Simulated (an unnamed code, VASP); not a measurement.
# Cross-check of InBi between VASP and the unnamed code, part 2 of 2

One calculation is typed for both programs; each brings its own data sets and cutoff. How far apart do they land? The cell is taken from a series of VASP runs on this material, whose earlier steps may have relaxed, scaled or displaced it; both programs get it as it stands.

VASP 6.6.1 and the unnamed code.

So far: Starting point; VASP: relaxation of cell and atoms, PBEsol, spin-orbit coupling.

**3. The unnamed code: relaxation of cell and atoms, PBEsol, spin-orbit coupling**

Level of this step: the unnamed code beside VASP: Kohn-Sham DFT, plane waves, PBEsol, spin-orbit coupling (unnamed code).

The unnamed code runs on its fully relativistic PAW (standard-fr) files.

The same cell, functional, mesh and smearing now go to the unnamed code, which takes its cutoff from its data sets.

File input.yaml:

```yaml
crystal:
  lattice:
    - [4.9388428351, 0.0, 0.0]
    - [0.0, 4.9388428351, 0.0]
    - [0.0, 0.0, 4.8686667083]
  atoms:
    - { symbol: Bi, position: [0.5, 0.0, 0.6071830131] }
    - { symbol: Bi, position: [0.0, 0.5, 0.3928169869] }
    - { symbol: In, position: [0.5, 0.5, 0.0] }
    - { symbol: In, position: [0.0, 0.0, 0.0] }
hamiltonian:
  xc: pbesol
  pseudopotentials: { kind: paw_fr }
magnetization:
  noncollinear: true
  spin_orbit: true
kpoints:
  mp_grid: { grid: [6, 6, 6] }
scf:
  occupations: { method: methfessel_paxton, width: 0.15 }
relax:
  f_tol: 0.01
  max_steps: 60
  cell: { stress_tol: 0.05 }
output:
  forces: true
  stress: true
  write_density: true
  write_potential: true
  elf: true
  volumetric_format: npy
```

On the command line:

```sh
dft run input.yaml --threads 4 --pin off --max-ram 9216MiB --backend cpu --events-out ev --progress --plain --runs-dir out
```

Numbers of over 12 decimals in the logs are rounded to 6 here.

Log:

```text
Engine: dft, aarch64-unknown-linux-gnu
Pseudopotentials: kind: paw_fr
Pseudopotential: Bi, paw_fr, valence charge 15, recommended cutoff 420 eV (normal), Bi.paw#standard-fr
Pseudopotential: In, paw_fr, valence charge 13, recommended cutoff 420 eV (normal), In.paw#standard-fr
Functional definition: PBEsol
  exchange = pbesol_x
  correlation = pbesol_c
non-collinear run that drives no moment, with spin-orbit: no starting moment large enough to seed its density (crystal.atoms[].spin), no starting occupations that ask for one, no magnetisation constraint and no magnetic field, so the semilocal B_xc is pinned to zero
Crystal: 4 atoms, lattice volume = 118.757 Å³
Basis set: ecut = 420 eV, 2325 PW (Γ), exchange–correlation on 72×72×72 points (8 copies of the dense FFT grid, shifted against one another)
Bands: 68, of which v1, the nominal top of the filled ones, is band 56 counted from 1 (55 counted from 0)
Symmetry: 16 space group operations + 16 with time reversal
Magnetic group: BNS 129.412 (UNI 1072), of the structure as read, at distance tolerance 4.9e-5 Å
k-points: 40 of 216
Projection manifold: j_resolved (fully-relativistic pseudo-atomic orbitals)
Non-local potential: Bi, projectors of the file, l = 0: 2, l = 1: 4, l = 2: 4, l = 3: 4
Non-local potential: In, projectors of the file, l = 0: 2, l = 1: 4, l = 2: 4, l = 3: 4
PAW form: soft (Blöchl's): semilocal exchange-correlation on the pseudo side does not see the compensation charge
PAW frozen core: Bi, regenerated for the run's functional, and the local potential with it (the file was generated under x = pbe(κ = 0.804, μ = 0.219515), c = pbe(β = 0.066725))
PAW frozen core: In, regenerated for the run's functional, and the local potential with it (the file was generated under x = pbe(κ = 0.804, μ = 0.219515), c = pbe(β = 0.066725))
PAW one-centre angular grid: Bi, 590 points (default); XC on 64 Gauss nodes
PAW one-centre angular grid: In, 590 points (default); XC on 64 Gauss nodes
Initial density: superposition of atomic densities (chi_scale 0.1, normalization cell, long waves kept (reshape's long-wave potential 0.00 eV rms))
Initial wavefunctions: pseudopotential atomic-orbital guess
Functional: x = pbesol(κ = 0.804, μ = 0.123457), c = pbesol(β = 0.046)
SCF iter   1: F=—  HF=-35620.587123 eV  |F-HF|=—  |Δ(HF+E_count)|=         —  Δρ=1.43e-2  dr2=4.28e-1  dr2_m=0.00e0 (ungated)  ethr=3.10e-3  |M|=0.00e0 ∫|m|=0.00e0 μB  |m|>n=0.0e0 m-floor=0.0e0 τ_xc=0.0e0  β_m=0.30  ⟨swp⟩=7.0  Hψ=6942  notcnv=0
preconditioner: auto → Kerker (q_TF=auto, 2.407 Å⁻¹)  [metal: Δε(μ)=0.067 eV  Ē_g=17.073 eV  σ=0.150 eV  W_gap=0.37  n_scr=26 (ndim 8)  ℏωp=25.5 eV  f_vac=0.000  D(μ)=0.76/eV (n_scr^D=0)]
spin=Noncollinear: Kerker preconditioning applied to the charge; magnetization (m_x, m_y, m_z) channels mix plain (no charge-response kernel on spin).
SCF iter   2: F=—  HF=-35620.530676 eV  |F-HF|=—  |Δ(HF+E_count)|=   5.64e-2  S|Δr|=    0.00e0  Δρ=1.09e-2  dr2=2.61e-1  dr2_m=0.00e0 (ungated)  ethr=7.64e-4  |M|=0.00e0 ∫|m|=0.00e0 μB  |m|>n=0.0e0 m-floor=0.0e0 τ_xc=0.0e0  β_m=0.65  ⟨swp⟩=1.0  Hψ=1600  notcnv=0
SCF iter   3: F=—  HF=-35620.457249 eV  |F-HF|=—  |Δ(HF+E_count)|=   7.34e-2  S|Δr|=    0.00e0  Δρ=1.89e-3  dr2=1.01e-2  dr2_m=0.00e0 (ungated)  ethr=4.65e-4  |M|=0.00e0 ∫|m|=0.00e0 μB  |m|>n=0.0e0 m-floor=0.0e0 τ_xc=0.0e0  β_m=0.78  ⟨swp⟩=2.1  Hψ=2531  notcnv=0
SCF iter   4: F=—  HF=-35620.454926 eV  |F-HF|=—  |Δ(HF+E_count)|=   2.32e-3  S|Δr|=    0.00e0  Δρ=5.10e-4  dr2=6.78e-4  dr2_m=0.00e0 (ungated)  ethr=1.81e-5  |M|=0.00e0 ∫|m|=0.00e0 μB  |m|>n=0.0e0 m-floor=0.0e0 τ_xc=0.0e0  β_m=0.89  ⟨swp⟩=2.0  Hψ=1505  notcnv=0
SCF iter   5: F=—  HF=-35620.454795 eV  |F-HF|=—  |Δ(HF+E_count)|=   1.31e-4  S|Δr|=    0.00e0  Δρ=1.54e-4  dr2=4.89e-5  dr2_m=0.00e0 (ungated)  ethr=1.21e-6  |M|=0.00e0 ∫|m|=0.00e0 μB  |m|>n=0.0e0 m-floor=0.0e0 τ_xc=0.0e0  β_m=0.95  ⟨swp⟩=2.0  Hψ=1557  notcnv=0
SCF iter   6: F=—  HF=-35620.454838 eV  |F-HF|=—  |Δ(HF+E_count)|=   4.27e-5  S|Δr|=    0.00e0  Δρ=3.33e-5  dr2=1.93e-6  dr2_m=0.00e0 (ungated)  ethr=8.73e-8  |M|=0.00e0 ∫|m|=0.00e0 μB  |m|>n=0.0e0 m-floor=0.0e0 τ_xc=0.0e0  β_m=0.97  ⟨swp⟩=2.8  Hψ=2393  notcnv=0  defer=138
SCF iter   7: F=—  HF=-35620.454838 eV  |F-HF|=—  |Δ(HF+E_count)|=   1.10e-7  S|Δr|=    0.00e0  Δρ=9.93e-6  dr2=1.89e-7  dr2_m=0.00e0 (ungated)  ethr=3.44e-9  |M|=0.00e0 ∫|m|=0.00e0 μB  |m|>n=0.0e0 m-floor=0.0e0 τ_xc=0.0e0  β_m=0.99  ⟨swp⟩=2.9  Hψ=2079  notcnv=0  defer=138
SCF iter   8: F=-35620.454838 eV  HF=-35620.454838 eV  |F-HF|=8.83e-9  |Δ(HF+E_count)|=   3.81e-9  S|Δr|=    0.00e0  Δρ=4.23e-6  dr2=2.84e-8  dr2_m=0.00e0 (ungated)  ethr=1.79e-10  |M|=0.00e0 ∫|m|=0.00e0 μB  |m|>n=0.0e0 m-floor=0.0e0 τ_xc=0.0e0  ⟨swp⟩=8.7  Hψ=8531  notcnv=0
SCF 1 converged in 8 iterations: F = -35620.454838 eV  dr2 = 2.84e-8
  greatest PAW one-centre occupation: 0.986 electrons in one spin orbital (limit 2), on the Bi atom at site 1 (counted from 0), in its partial waves of l = 2
relax step   1: F+E_penalty+E_count = -35620.45483764 eV  Δ(F+E_penalty+E_count) = +0.000e0 eV  max|allowed force component| = 1.932e-2 eV/Å  Δτ_max = 0.0000 Å  P = +0.049 GPa  Ω = 118.757 Å³  (8 SCF iters, dr2 threshold 1.00e-7 eV, accepted)
[...]
relax step   2: F+E_penalty+E_count = -35620.45522154 eV  Δ(F+E_penalty+E_count) = -3.839e-4 eV  max|allowed force component| = 2.722e-3 eV/Å  Δτ_max = 0.0061 Å  P = +0.008 GPa  Ω = 118.972 Å³  energy of the carried Pulay correction = -4.216e-5 eV  (4 SCF iters, dr2 threshold 3.56e-8 eV, accepted)
[...]
relax step   3: F+E_penalty+E_count = -35620.45526225 eV  Δ(F+E_penalty+E_count) = -4.071e-5 eV  max|allowed force component| = 2.754e-3 eV/Å  Δτ_max = 0.0000 Å  P = +0.008 GPa  Ω = 118.972 Å³  stress off target by 3.39e-2 GPa  SCF on the basis re-selected at this cell (its energy is not comparable with the rows above)  (6 SCF iters)
basis re-selected at this cell: Δ(F+E_penalty+E_count) = -4.071e-5 eV, ΔP = -0.000 GPa vs the last step (what re-selecting the basis moved, of the pressure what is left beyond the Pulay correction that the steps carried, after the strain that the cell walked since its last selection, with what the two solves' SCF thresholds leave and, on support functions, any second-order correction that the steps lacked; it is no m [...]
SCF converged after 6 iterations
Stability not checked: this state was not tested for a lower state beside it, because cold or Methfessel-Paxton smearing, or corrected tetrahedra, fill the levels in a way that the test cannot read (fill_not_monotonic; see scf.lower_state_search)
Magnetization: |M| = 0.0000 μB,  M = (+0.0000, +0.0000, +0.0000) μB
Absolute magnetization: 0.0000 μB (∫|m|)
  site 0: m = (+0.0000, +0.0000, +0.0000) μB, |m| = 0.0000 μB  (R = 1.29 Å)
  site 1: m = (+0.0000, +0.0000, +0.0000) μB, |m| = 0.0000 μB  (R = 1.29 Å)
  site 2: m = (+0.0000, +0.0000, +0.0000) μB, |m| = 0.0000 μB  (R = 1.29 Å)
  site 3: m = (+0.0000, +0.0000, +0.0000) μB, |m| = 0.0000 μB  (R = 1.29 Å)
Free energy (F): -35620.455262 eV
Harris-Foulkes:  -35620.455262 eV  (|F-HF|=2.91e-11)
Internal energy: -35620.454701 eV  (E = F + TS)
E sigma→0 (E₀):  -35620.455122 eV
Entropy (-TS):   -0.000562 eV (-0.140 meV/atom)
Fermi energy:    10.181088 eV
Step filling:    the computed levels leave a gap of 0.0352 eV = 0.2 smearing widths at the electron count; against every level under it full and every level over it empty, smearing changes F+E_penalty+E_count by -0.958 meV and its σ→0 estimate by -0.818 meV
--- Per-component energies (eV) ---
  E_band       = -243.265765
  E_kinetic    = 1092.619811
  E_local      = -5170.564249  (includes V_loc(G=0)·N_el)
  E_nonlocal   = 1860.087913
  E_hartree    = 1819.941852
  E_xc         = -729.836003
  E_vxc        = -490.116512  (∫ρ·V_xc dr)
  E_paw        = -29270.013394  (= ΣΔE_a)
  E_vpaw       = -1175.175712  (= ΣTr[D̂ρ^β])
  E_aug_tail   = -0.000762  (compensation charges beyond the density's cutoff)
  E_ewald      = -5223.372280
  E_core_change = 0.682411  (= ΣΔE_core)
  E_smearing   = -0.000562  (= −TS)
  E_closure    = 0.000000  (closes the sum)
  Σ components = -35620.455262   (vs F -35620.455262, Δ=0.00e0)
--- Forces (eV/Å), atoms counted from 1 ---
  atom   1  Bi     0.00000000     0.00000000     0.00275362
  atom   2  Bi     0.00000000     0.00000000    -0.00275362
  atom   3  In     0.00000000     0.00000000    -0.00000000
  atom   4  In     0.00000000     0.00000000     0.00000000
  max |Σ_I F_I| component: 5.20e-18 eV/Å
--- Stress (GPa, compression-positive) ---
        0.029352       0.000000       0.000000
        0.000000       0.029352       0.000000
        0.000000       0.000000      -0.033859
  P = ⅓ Tr σ = 0.0083 GPa (0.083 kbar)
--- Band table (eV; the first three rows and the last of 40) ---
  k-point 0: bands = [... 52 lower, 7.7944, 7.7944, 10.5139, 10.5139, 10.8147, 10.8147, 11.8869, 11.8869, ... 8 higher]
  k-point 1: bands = [... 52 lower, 8.6877, 8.6877, 10.2928, 10.2928, 10.5867, 10.5867, 11.3852, 11.3852, ... 8 higher]
  k-point 2: bands = [... 52 lower, 8.8982, 8.8982, 9.8599, 9.8599, 10.1530, 10.1530, 11.2630, 11.2630, ... 8 higher]
  k-point 39: bands = [... 52 lower, 6.5390, 6.5390, 6.5390, 6.5390, 13.8138, 13.8138, 13.8138, 13.8138, ... 8 higher]
--- Relaxed structure (2 steps of the walk, 2 accepted, 1 SCFs on fresh bases) ---
  F+E_penalty+E_count = -35620.45526225 eV   max|allowed force component| = 2.754e-3 eV/Å   (the final SCF, on the basis selected at the relaxed cell)
  cell:  # Å, volume = 118.9724 Å³
    - [4.947998, 0.0, 0.0]
    - [0.0, 4.947998, 0.0]
    - [0.0, 0.0, 4.859450]
  atoms:
    - { symbol: Bi, position: [0.5, 0, 0.608430] }
    - { symbol: Bi, position: [0, 0.5, 0.391570] }
    - { symbol: In, position: [0.5, 0.5, 0.0] }
    - { symbol: In, position: [0, 0, 0.0] }
```

Elapsed: 54 s, on 4 threads of Arm Neoverse V2, shared host; peak memory 1.1 GiB; 3.3 min of CPU time.

**4. Side by side**

Known differences besides the potentials themselves: spin-orbit coupling enters by fully relativistic files in the unnamed code and inside the spheres in VASP; both relaxations stop at a tolerance, which leaves soft axes loose, and VASP keeps its plane-wave basis; the cutoff is 420 eV in the unnamed code and 450 eV in VASP; the unnamed code makes its cores anew for this functional, VASP keeps those of its PBE data sets; the unnamed code adds a Pulay correction to the stress that steers its cell, VASP none. Total energies have different zeros and are not compared.

Both answers:

```
                                         quantity  unnamed   VASP  difference
                                      volume (Å³)  118.97  118.74     +0.20 %
edge a after relaxation, in the typed setting (Å)   4.948   4.939     +0.19 %
edge c after relaxation, in the typed setting (Å)   4.859   4.868     -0.18 %
```

The walks stopped with 0.01 GPa left in the unnamed code and 0.00 GPa in VASP; each walk ends within a tolerance, so the volume difference is uncertain by about these residues over the bulk modulus, most in soft cells.

**5. Results**

```json
{
 "difference in volume (relaxation of cell and atoms, PBEsol, spin-orbit coupling)": "0.20 %"
}
```

**Reading.** The difference in volume is 0.20 % (relaxation of cell and atoms, PBEsol, spin-orbit coupling), within the 1.2 % picked in this series as the mark of a large difference, as far as the stopping tolerances let one tell. How closely two codes agree says nothing of how well the functional describes the real material.

[Lines on the potential files, build, host, timing and source positions are cut from VASP's logs without a mark.]

[Logs are printed without paths, hosts, clocks, repeated set-up lines and the standing remarks that a program may print on its own settings, such as how far it seeks lower states.]

[Hosts, paths, dates, database ids (printed as entryN), source tags and the programs' standing remarks are cut or masked in the printed files.]
